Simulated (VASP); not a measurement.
**PbAu2: single point with r2SCAN**

The system is PbAu2.

```
Pb Au
1.0
     0.00000    4.07432    4.07432
     4.07432    0.00000    4.07432
     4.07432    4.07432    0.00000
Pb Au
2 4
Direct
  0.00000 0.00000 0.00000
  0.25000 0.25000 0.25000
  0.62500 0.62500 0.62500
  0.12500 0.62500 0.62500
  0.62500 0.62500 0.12500
  0.62500 0.12500 0.62500
```

```json
{
  "Program": "VASP 6.6.1",
  "Task": "single point",
  "Functional": "r2SCAN",
  "Potentials or basis": "VASP PAW PBE potentials, release 64 (Pb_d, Au)",
  "Cutoff": "520 eV",
  "k mesh": "7 × 7 × 7",
  "Occupations": "fermi-dirac, width 0.1 eV",
  "Spin": "no spin polarisation"
}
```

- Pressure: -3.3 GPa

Levels at points of the mesh, in eV from the Fermi level:
```
           k point  band 34  band 35  band 36  band 37  band 38  band 39
(0.00, 0.00, 0.00)    -0.67    -0.67    -0.67     0.69     1.27     1.27
```

Wall time 9.8 min on 1 thread of Intel(R) Xeon(R) Platinum 8259CL CPU @ 2.50GHz (Skylake/Cascade Lake) (shared host), peak memory 0.4 GiB.

Caveat: the cell stands under tension; the PAW data sets were made with another functional, which shifts forces and pressure a little; spin-orbit coupling is left out, which moves the levels of the heavy elements.
